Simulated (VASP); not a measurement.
# VSe under changes of volume

One of the cells (16.978 Å³/atom); the others are scaled copies at fixed shape and fractional positions:

```
Se V
1.0
     3.60572    0.00000    0.00000
    -1.80286    3.12265    0.00000
     0.00000    0.00000    6.03168
Se V
2 2
Direct
  0.66667 0.33333 0.75000
  0.33333 0.66667 0.25000
  0.00000 0.00000 0.50000
  0.00000 0.00000 0.00000
```

- Program: VASP 6.6.1
- Functional: PBE
- Potentials or basis: VASP PAW PBE potentials, release 64 (Se, V_sv)
- Cutoff: 520 eV
- k mesh: 9 × 9 × 5
- Occupations: fermi-dirac, width 0.05 eV
- Spin: collinear spin, ferromagnetic start
- Starting moments: [0.0, 0.0, 2.0, 2.0] μB

```tsv
volume (Å³/atom)	energy over the lowest point (meV/atom)	pressure (GPa)	moment (μB per cell)
15.647	70.26	11.0	3.21
15.980	49.97	8.8	3.49
16.312	33.41	7.3	3.88
16.978	?	?	?
17.311	2.29	1.9	4.48
17.644	0.00	0.3	4.59
```

Question: What does the run at 16.978 Å³/atom give?

Answer: Energy over the lowest point 8.44 meV/atom; pressure 3.8 GPa; moment 4.36 μB per cell.

Worked out: A Birch-Murnaghan fit of order 3 (a polynomial in V^(-2/3)) to the other rows has its minimum at 17.68 Å³/atom, just outside them, with B0 = V·E''(V) = 106 GPa (rough, since the energies scatter) at fixed shape and positions, which overstates the stiffness. It gives 8.90 meV/atom at 16.978 Å³/atom, against the run's 8.44, and -dE/dV = 4.1 GPa, against 3.8. A parabola through the other rows of the moment, of slope 0.559 μB per Å³/atom there, gives 4.32 μB, against the run's 4.36.

Energies are extrapolated to zero smearing.

Cost: 6 timed runs behind this (PBE equation of state; inputs of 4 atoms) took 2.6 to 4 min of wall time each (median 2.8 min), on one MPI rank of Intel Xeon Platinum 8488C (Sapphire Rapids). Launch command: `mpirun -np 1 vasp_std > vasp.out`. The hosts were shared with other jobs, which can slow a run.
